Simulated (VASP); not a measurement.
## LuSi2: single point with LDA

The system is LuSi2.

```xyz
3
Lattice="4.0217 0.0000 0.0000 -2.0109 3.4829 0.0000 0.0000 0.0000 3.6555" Properties=species:S:1:pos:R:3 pbc="T T T"
Lu    0.0000    0.0000    0.0000
Si    0.0000    2.3219    1.8278
Si    2.0109    1.1610    1.8278
```

```json
{
  "Program": "VASP 6.6.1",
  "Task": "single point",
  "Functional": "LDA",
  "Potentials or basis": "VASP PAW PBE potentials, release 64 (Lu, Si)",
  "Cutoff": "520 eV",
  "k mesh": "10 × 10 × 8",
  "Occupations": "tetrahedron",
  "Spin": "no spin polarisation",
  "Dipole correction": "no",
  "Further INCAR settings": "ALGO = Normal; EDIFF = 1e-06; NBANDS = 24"
}
```

| Item | Value |
| --- | --- |
| Pressure | 0.8 GPa |
| Band gap on the k mesh | none (metal or under the smearing width) |

Stress tensor (GPa, compression positive):
```
0.88 0.00 0.00
0.00 0.88 0.00
0.00 0.00 0.66
```

Levels at points of the mesh, in eV from the Fermi level:
| k point | band 12 | band 13 | band 14 | band 15 | band 16 | band 17 | band 18 | band 19 | band 20 | band 21 |
| --- | --- | --- | --- | --- | --- | --- | --- | --- | --- | --- |
| (0.00, 0.00, 0.00) | -5.18 | -3.92 | -3.92 | -1.61 | -1.56 | -1.29 | 0.91 | 0.91 | 2.98 | 2.98 |
| (0.50, 0.00, 0.00) | -5.19 | -5.16 | -4.07 | -3.22 | -2.04 | 1.60 | 1.93 | 2.70 | 2.72 | 3.49 |
| (0.00, 0.00, 0.50) | -5.16 | -5.16 | -2.47 | -2.47 | -1.60 | -1.60 | 0.19 | 0.35 | 0.35 | 2.32 |
| (0.50, 0.00, 0.50) | -5.17 | -5.16 | -4.87 | -4.05 | -3.79 | -0.24 | 2.74 | 3.79 | 3.80 | 4.43 |

It took 33 s on 1 thread of Intel(R) Xeon(R) 6975P-C (Granite Rapids), with other jobs on the host, peak memory 0.22 GiB.

Caveat: the PAW data sets were made with another functional, which shifts forces and pressure a little; tetrahedron occupations give inexact forces and stress in metals. Spin-orbit coupling is left out, which matters for the levels of Lu.
